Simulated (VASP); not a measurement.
# KRb2CrF6 (Fm-3m) in VASP: a series of runs

KRb2CrF6 is run at these levels: LDA; tasks: single point.

Program: VASP 6.6.1. These are calculated values, not measurements. Logs are shortened: lines on timing, memory, paths and dates and some standing lists are left out, and cuts for length are marked.

### Step 1. The cell of the first run

Symmetry: Fm-3m, No. 225, cubic system. Conventional cell: a = 8.860 Å, b = 8.860 Å, c = 8.860 Å, α = 90.00°, β = 90.00°, γ = 90.00°. Within 2.6 Å of F (site symmetry 4mm) lie 1 Cr at 1.95 Å and 1 K at 2.48 Å. Rb (site symmetry -43m) has 12 F at 3.14 Å and 4 K at 3.84 Å and 4 Cr at 3.84 Å within 4.1 Å. K (site symmetry m-3m) has 6 F at 2.48 Å within 3.3 Å. Within 2.6 Å of Cr (site symmetry m-3m) lie 6 F at 1.95 Å.

### Step 2. Single point, LDA

File INCAR:

```
SYSTEM = KRb2CrF6
PREC     = Accurate       ! precision mode
ENCUT    = 700            ! plane-wave cutoff, eV
EDIFF    = 1E-6           ! SCF threshold, eV
ISMEAR   = -1             ! smearing method
SIGMA    = 0.1            ! smearing width, eV
LREAL    = .FALSE.        ! projectors in reciprocal space
LASPH    = .TRUE.         ! aspherical terms in the spheres
NELM     = 120            ! most SCF steps
ALGO     = Normal         ! electronic algorithm
ISIF     = 2              ! what is computed and relaxed
LWAVE    = .FALSE.        ! write WAVECAR
LCHARG   = .FALSE.        ! write CHGCAR
NBANDS   = 52             ! bands
GGA_COMPAT= .FALSE.
```

File KPOINTS:

```
Automatic mesh
0
G
  4 4 4
  0 0 0
```

File POSCAR:

```
KRb2CrF6
1.0
    0.0000000000      4.4298468900      4.4298468900
    4.4298468900      0.0000000000      4.4298468900
    4.4298468900      4.4298468900      0.0000000000
F Rb K Cr
6 2 1 1
Direct
    0.7800000000      0.2200000000      0.2200000000
    0.2200000000      0.7800000000      0.2200000000
    0.2200000000      0.7800000000      0.7800000000
    0.7800000000      0.2200000000      0.7800000000
    0.2200000000      0.2200000000      0.7800000000
    0.7800000000      0.7800000000      0.2200000000
    0.2500000000      0.2500000000      0.2500000000
    0.7500000000      0.7500000000      0.7500000000
    0.5000000000      0.5000000000      0.5000000000
    0.0000000000      0.0000000000      0.0000000000
```

Potentials or basis: VASP PAW LDA potentials, release 64 (F, Rb_sv, K_sv, Cr_sv).

Started as:

```sh
$ cat potpaw_LDA.64/F/POTCAR potpaw_LDA.64/Rb_sv/POTCAR potpaw_LDA.64/K_sv/POTCAR potpaw_LDA.64/Cr_sv/POTCAR > POTCAR
$ mpirun -np 1 vasp_std > vasp.out
```

OUTCAR:

```text
SYSTEM = KRb2CrF6
   PREC = Accurate
   ENCUT = 700
   EDIFF = 1E-6
   ISMEAR = -1
   LREAL = .FALSE.
   LASPH = .TRUE.
   NELM = 120
   ISIF = 2

 ion  position               nearest neighbor table
   1  0.780  0.220  0.220-  10 1.95   9 2.48   7 3.14   8 3.14   8 3.14   7 3.14
   2  0.220  0.780  0.220-  10 1.95   9 2.48   7 3.14   8 3.14   8 3.14   7 3.14
   3  0.220  0.780  0.780-  10 1.95   9 2.48   8 3.14   8 3.14   7 3.14   7 3.14
   4  0.780  0.220  0.780-  10 1.95   9 2.48   8 3.14   8 3.14   7 3.14   7 3.14
   5  0.220  0.220  0.780-  10 1.95   9 2.48   7 3.14   8 3.14   8 3.14   7 3.14
   6  0.780  0.780  0.220-  10 1.95   9 2.48   8 3.14   8 3.14   7 3.14   7 3.14
   7  0.250  0.250  0.250-   1 3.14   4 3.14   6 3.14   2 3.14   3 3.14   6 3.14   3 3.14   4 3.14
                             5 3.14   1 3.14   2 3.14   5 3.14  10 3.84  10 3.84  10 3.84   9 3.84
   8  0.750  0.750  0.750-   3 3.14   4 3.14   6 3.14   1 3.14   2 3.14   6 3.14   1 3.14   4 3.14
                             5 3.14   2 3.14   3 3.14   5 3.14   9 3.84  10 3.84   9 3.84  10 3.84
   9  0.500  0.500  0.500-   1 2.48   2 2.48   3 2.48   4 2.48   5 2.48   6 2.48   7 3.84   7 3.84
                             7 3.84   7 3.84   8 3.84   8 3.84   8 3.84   8 3.84
  10  0.000  0.000  0.000-   1 1.95   2 1.95   3 1.95   4 1.95   5 1.95   6 1.95   8 3.84   8 3.84
                             8 3.84   7 3.84   8 3.84   7 3.84   7 3.84   7 3.84

  LATTYP: Found a face centered cubic cell.
 ALAT       =     8.8596937800

  Lattice vectors:

 A1 = (   0.0000000000,   4.4298468900,   4.4298468900)
 A2 = (   4.4298468900,   0.0000000000,   4.4298468900)
 A3 = (   4.4298468900,   4.4298468900,   0.0000000000)

Analysis of symmetry for initial positions (statically):
=====================================================================
 Subroutine PRICEL returns:
 Original cell was already a primitive cell.

 Routine SETGRP: Setting up the symmetry group for a
 face centered cubic supercell.

 Subroutine GETGRP returns: Found 48 space group operations
 (whereof 48 operations were pure point group operations)
 out of a pool of 48 trial point group operations.

The static configuration has the point symmetry O_h .

Analysis of symmetry for dynamics (positions and initial velocities):
=====================================================================
 Subroutine PRICEL returns:
 Original cell was already a primitive cell.

 Routine SETGRP: Setting up the symmetry group for a
 face centered cubic supercell.

 Subroutine GETGRP returns: Found 48 space group operations
 (whereof 48 operations were pure point group operations)
 out of a pool of 48 trial point group operations.

The dynamic configuration has the point symmetry O_h .

 Subroutine INISYM returns: Found 48 space group operations
 (whereof 48 operations are pure point group operations),
 and found     1 'primitive' translations

----------------------------------------------------------------------------------------

                                     Primitive cell

  volume of cell :     173.8586

  direct lattice vectors                    reciprocal lattice vectors
     0.000000000  4.429846890  4.429846890    -0.112870718  0.112870718  0.112870718
     4.429846890  0.000000000  4.429846890     0.112870718 -0.112870718  0.112870718
     4.429846890  4.429846890  0.000000000     0.112870718  0.112870718 -0.112870718

  length of vectors
     6.264749551  6.264749551  6.264749551     0.195497819  0.195497819  0.195497819

  position of ions in fractional coordinates (direct lattice)
     0.780000000  0.220000000  0.220000000
     0.220000000  0.780000000  0.220000000
     0.220000000  0.780000000  0.780000000
     0.780000000  0.220000000  0.780000000
     0.220000000  0.220000000  0.780000000
     0.780000000  0.780000000  0.220000000
     0.250000000  0.250000000  0.250000000
     0.750000000  0.750000000  0.750000000
     0.500000000  0.500000000  0.500000000
     0.000000000  0.000000000  0.000000000

  ion indices of the primitive-cell ions
   primitive index   ion index
                 1           1
                 2           2
                 3           3
                 4           4
                 5           5
                 6           6
                 7           7
                 8           8
                 9           9
                10          10

----------------------------------------------------------------------------------------

 KPOINTS: Automatic mesh

Automatic generation of k-mesh.
 Grid dimensions read from file:
 generate k-points for:    4    4    4

 Generating k-lattice:

  Cartesian coordinates                     Fractional coordinates (reciprocal lattice)
    -0.028217680  0.028217680  0.028217680     0.250000000  0.000000000  0.000000000
     0.028217680 -0.028217680  0.028217680     0.000000000  0.250000000  0.000000000
     0.028217680  0.028217680 -0.028217680     0.000000000  0.000000000  0.250000000

  Length of vectors
     0.048874455  0.048874455  0.048874455

  Shift w.r.t. Gamma in fractional coordinates (k-lattice)
     0.000000000  0.000000000  0.000000000

 Subroutine IBZKPT returns following result:
 ===========================================

 Found      8 irreducible k-points:

 Following reciprocal coordinates:
            Coordinates               Weight
  0.000000  0.000000  0.000000      1.000000
  0.250000  0.000000  0.000000      8.000000
  0.500000  0.000000  0.000000      4.000000
  0.250000  0.250000  0.000000      6.000000
  0.500000  0.250000  0.000000     24.000000
 -0.250000  0.250000  0.000000     12.000000
  0.500000  0.500000  0.000000      3.000000
 -0.250000  0.500000  0.250000      6.000000
   k-points           NKPTS =      8   k-points in BZ     NKDIM =      8   number of bands    NBANDS=     52
   number of dos      NEDOS =    301   number of ions     NIONS =     10
   total plane-waves  NPLWV = 157464
   dimension x,y,z NGX =    54 NGY =   54 NGZ =   54
   dimension x,y,z NGXF=   108 NGYF=  108 NGZF=  108
   ions per type =               6   2   1   1
   NGX,Y,Z   is equivalent  to a cutoff of  14.33, 14.33, 14.33 a.u.
   NGXF,Y,Z  is equivalent  to a cutoff of  28.66, 28.66, 28.66 a.u.
 SYSTEM =  KRb2CrF6
   PREC   = accura    normal or accurate (medium, high low for compatibility)
   ISTART =      0    job   : 0-new  1-cont  2-samecut
   ICHARG =      2    charge: 1-file 2-atom 10-const
   ISPIN  =      1    spin polarized calculation?
   LNONCOLLINEAR =      F non collinear calculations
   LSORBIT =      F    spin-orbit coupling
   LASPH  =      T    aspherical Exc in radial PAW
   ENCUT  =  700.0 eV  51.45 Ry    7.17 a.u.  13.51 13.51 13.51*2*pi/ulx,y,z
   NELM   =    120;   NELMIN=  2; NELMDL= -5     # of ELM steps
   EDIFF  = 0.1E-05   stopping-criterion for ELM
   LREAL  =      F    real-space projection
[... 7 lines left out ...]
   TEBEG  =    0.0;   TEEND  =   0.0 temperature during run
   PSTRESS=    0.0 pullay stress
   NELECT =      83.0000    total number of electrons
   NUPDOWN=      -1.0000    fix difference up-down
   EMIN   =  10.00;   EMAX   =-10.00  energy-range for DOS
   EFERMI =   0.00;   METHOD = LEGACY
   ISMEAR =    -1;   SIGMA  =   0.10  broadening in eV -4-tet -1-fermi 0-gaus
   EFERMI_NEDOS =   21; number of points for ismear=-14 and -15
   IALGO  =     38    algorithm
   IMIX   =      4    mixing-type and parameters
     AMIX     =   0.40;   BMIX     =  1.00
     AMIX_MAG =   1.60;   BMIX_MAG =  1.00
  volume/ion in A,a.u.               =      17.39       117.33
  Fermi-wavevector in a.u.,A,eV,Ry     =   1.279486  2.417878 22.273880  1.637084
  Thomas-Fermi vector in A             =   2.411969
   LORBIT       =      0    0 simple, 1 ext, 2 COOP (PROOUT), +10 PAW based schemes
   GGA     = CA    functional components
   LHFCALC =     F    Hartree Fock is set to
   AEXX    =    0.0000 exact exchange contribution
   IVDW    =     0    specifies the selected vdW correction
   LEPSILON=     F    determine dielectric tensor
   LRPA    =     F    only Hartree local field effects (RPA)
 non-spin polarized calculation
  energy-cutoff  :      700.00
  volume of cell :      173.86
 maximum number of plane-waves:      7391
   NGX = 27   NGY = 27   NGZ = 27

 number of electron      83.0000007 magnetization

 Free energy of the ion-electron system (eV)
  ---------------------------------------------------
  ext. energy  EPLUGINS =         0.00000000
  ---------------------------------------------------
  free energy    TOTEN  =       -54.42539546 eV

  energy without entropy =      -54.01495717  energy(sigma->0) =      -54.22017632

 E-fermi :   1.7844     XC(G=0):  -9.5127

 val. band max:        1.7792663395   @ k =  -0.2500   0.2500   0.0000
 cond. band min:       1.7880290098   @ k =  -0.2500   0.2500   0.0000
 fundamental gap:      0.0087626703
 Fermi energy:         1.7843503726

 k-point     1 :       0.0000    0.0000    0.0000
  band No.  band energies     occupation
      1     -70.0538      2.00000
      2     -41.8620      2.00000
      3     -41.8620      2.00000
      4     -41.8620      2.00000
      5     -27.3784      2.00000
      6     -25.1550      2.00000
[... 44 lines left out ...]
     51       7.1899      0.00000
     52       7.9816      0.00000

 k-point     2 :       0.2500    0.0000    0.0000
  band No.  band energies     occupation
      1     -70.0538      2.00000
      2     -41.8620      2.00000
      3     -41.8620      2.00000
      4     -41.8620      2.00000
      5     -27.3775      2.00000
      6     -25.1477      2.00000
[... 44 lines left out ...]
     51       7.4921      0.00000
     52       7.7006      0.00000
[... 273 lines left out ...]
     51       8.0380      0.00000
     52       8.0382      0.00000

 k-point     8 :      -0.2500    0.5000    0.2500
  band No.  band energies     occupation
      1     -70.0538      2.00000
      2     -41.8620      2.00000
      3     -41.8620      2.00000
      4     -41.8620      2.00000
      5     -27.3763      2.00000
      6     -25.1308      2.00000
[... 44 lines left out ...]
     51       7.6205      0.00000
     52       7.9848      0.00000

------------------------ aborting loop because EDIFF is reached ----------------------------------------

  FORCE on cell =-STRESS in cart. coord.  units (eV):
  Direction    XX          YY          ZZ          XY          YZ          ZX
  --------------------------------------------------------------------------------------
  -------------------------------------------------------------------------------------
  Total       -6.9148497     -6.9148497     -6.9148497     -0.0000000     -0.0000000      0.0000000
  in kB      -63.7231425    -63.7231425    -63.7231425     -0.0000000     -0.0000000      0.0000000
  external PRESSURE =     -63.7231425 kB  Pullay stress =       0.0000000 kB

 VOLUME and BASIS-vectors are now :
 -----------------------------------------------------------------------------
  energy-cutoff  :      700.00
  volume of cell :      173.86
      direct lattice vectors                 reciprocal lattice vectors
     0.000000000  4.429846890  4.429846890    -0.112870718  0.112870718  0.112870718
     4.429846890  0.000000000  4.429846890     0.112870718 -0.112870718  0.112870718
     4.429846890  4.429846890  0.000000000     0.112870718  0.112870718 -0.112870718

 POSITION                                       TOTAL-FORCE (eV/Angst)
 -----------------------------------------------------------------------------------
      1.94913      4.42985      4.42985        -0.952744     -0.000000     -0.000000
      4.42985      1.94913      4.42985        -0.000000     -0.952744     -0.000000
      6.91056      4.42985      4.42985         0.952744     -0.000000     -0.000000
      4.42985      6.91056      4.42985        -0.000000      0.952744     -0.000000
      4.42985      4.42985      1.94913        -0.000000     -0.000000     -0.952744
      4.42985      4.42985      6.91056        -0.000000     -0.000000      0.952744
      2.21492      2.21492      2.21492         0.000000      0.000000      0.000000
      6.64477      6.64477      6.64477         0.000000     -0.000000      0.000000
      4.42985      4.42985      4.42985        -0.000000     -0.000000      0.000000
      0.00000      0.00000      0.00000        -0.000000     -0.000000     -0.000000
 -----------------------------------------------------------------------------------
    total drift:                                0.000000      0.000000      0.000000

  FREE ENERGIE OF THE ION-ELECTRON SYSTEM (eV)
  ---------------------------------------------------
  free  energy   TOTEN  =       -54.4253954643 eV

  energy  without entropy=      -54.0149571689  energy(sigma->0) =      -54.22017632
```

It took 2 min on 1 thread of AMD EPYC 9R45 (Zen 5), shared host; peak memory 0.34 GiB.

Results:

- Free energy: -54.4254 eV
- Pressure: -6.4 GPa
- Largest force: 0.953 eV/Å
- Band gap on the k mesh: zero (an odd number of electrons rules out a gap without spin polarisation)

Forces on the atoms (eV/Å):
```
F   -0.953  0.000  0.000
F    0.000 -0.953  0.000
F    0.953  0.000  0.000
F    0.000  0.953  0.000
F    0.000  0.000 -0.953
F    0.000  0.000  0.953
Rb   0.000  0.000  0.000
Rb   0.000  0.000  0.000
K    0.000  0.000  0.000
Cr   0.000  0.000  0.000
```

Caveat: the cell stands under tension; an odd number of electrons without spin polarisation forces a metal; a magnetic or distorted state may lie lower; the run has no spin polarisation; semilocal functionals often make such compounds metallic where correlation or magnetic order opens a gap, which also shifts bond lengths.

### Step 3. Single point, LDA

File INCAR:

```
SYSTEM = KRb2CrF6
PREC = Accurate
ENCUT = 700
EDIFF = 1E-6
ISMEAR = -1
SIGMA = 0.01
LREAL = .False.
LASPH = .True.
NELM = 120
ALGO = Normal
ISIF = 2
LWAVE = .False.
LCHARG = .True.
LELF = .True.
LVHAR = .True.
NBANDS = 52
GGA_COMPAT = .False.
```

File KPOINTS:

```
Automatic mesh
0
Gamma
  4 4 4
  0 0 0
```

POSCAR is that of step 2.

Potentials or basis: VASP PAW LDA potentials, release 64 (F, Rb_sv, K_sv, Cr_sv).

Started as:

```sh
$ cat potpaw_LDA.64/F/POTCAR potpaw_LDA.64/Rb_sv/POTCAR potpaw_LDA.64/K_sv/POTCAR potpaw_LDA.64/Cr_sv/POTCAR > POTCAR
$ mpirun -np 1 vasp_std > vasp.out
```

Run time: 87 s. Hardware: 1 thread of Intel Xeon 6975P-C (Granite Rapids), shared host; peak memory 0.37 GiB.

It converged, with:

```yaml
Free_energy: -54.0828 eV
Pressure: -6.5 GPa
Largest_force: 0.971 eV/Å
Band_gap_on_the_k_mesh: zero (an odd number of electrons rules out a gap without spin polarisation)
```

Forces in eV/Å, atoms in the order of the input:
```
F   -0.971  0.000  0.000
F    0.000 -0.971  0.000
F    0.971  0.000  0.000
F    0.000  0.971  0.000
F    0.000  0.000 -0.971
F    0.000  0.000  0.971
Rb   0.000  0.000  0.000
Rb   0.000  0.000  0.000
K    0.000  0.000  0.000
Cr   0.000  0.000  0.000
```

Levels at points of the mesh, in eV from the Fermi level:
```csv
k point,band 38,band 39,band 40,band 41,band 42,band 43,band 44,band 45
"(0.00, 0.00, 0.00)",-4.41,-4.41,-4.41,-0.05,-0.05,-0.05,1.68,1.68
"(0.50, 0.00, 0.00)",-4.54,-4.54,-4.51,-0.01,0.01,0.01,1.79,1.79
"(0.50, 0.50, 0.00)",-4.69,-4.69,-4.43,-0.07,0.05,0.05,1.55,1.70
```

Caveat: the cell stands under tension; an odd number of electrons without spin polarisation forces a metal; a magnetic or distorted state may lie lower; the run has no spin polarisation; semilocal functionals often make such compounds metallic where correlation or magnetic order opens a gap, which also shifts bond lengths. With open d or f shells a metallic result of LDA can be an artefact of self-interaction; +U or a hybrid may open a gap.
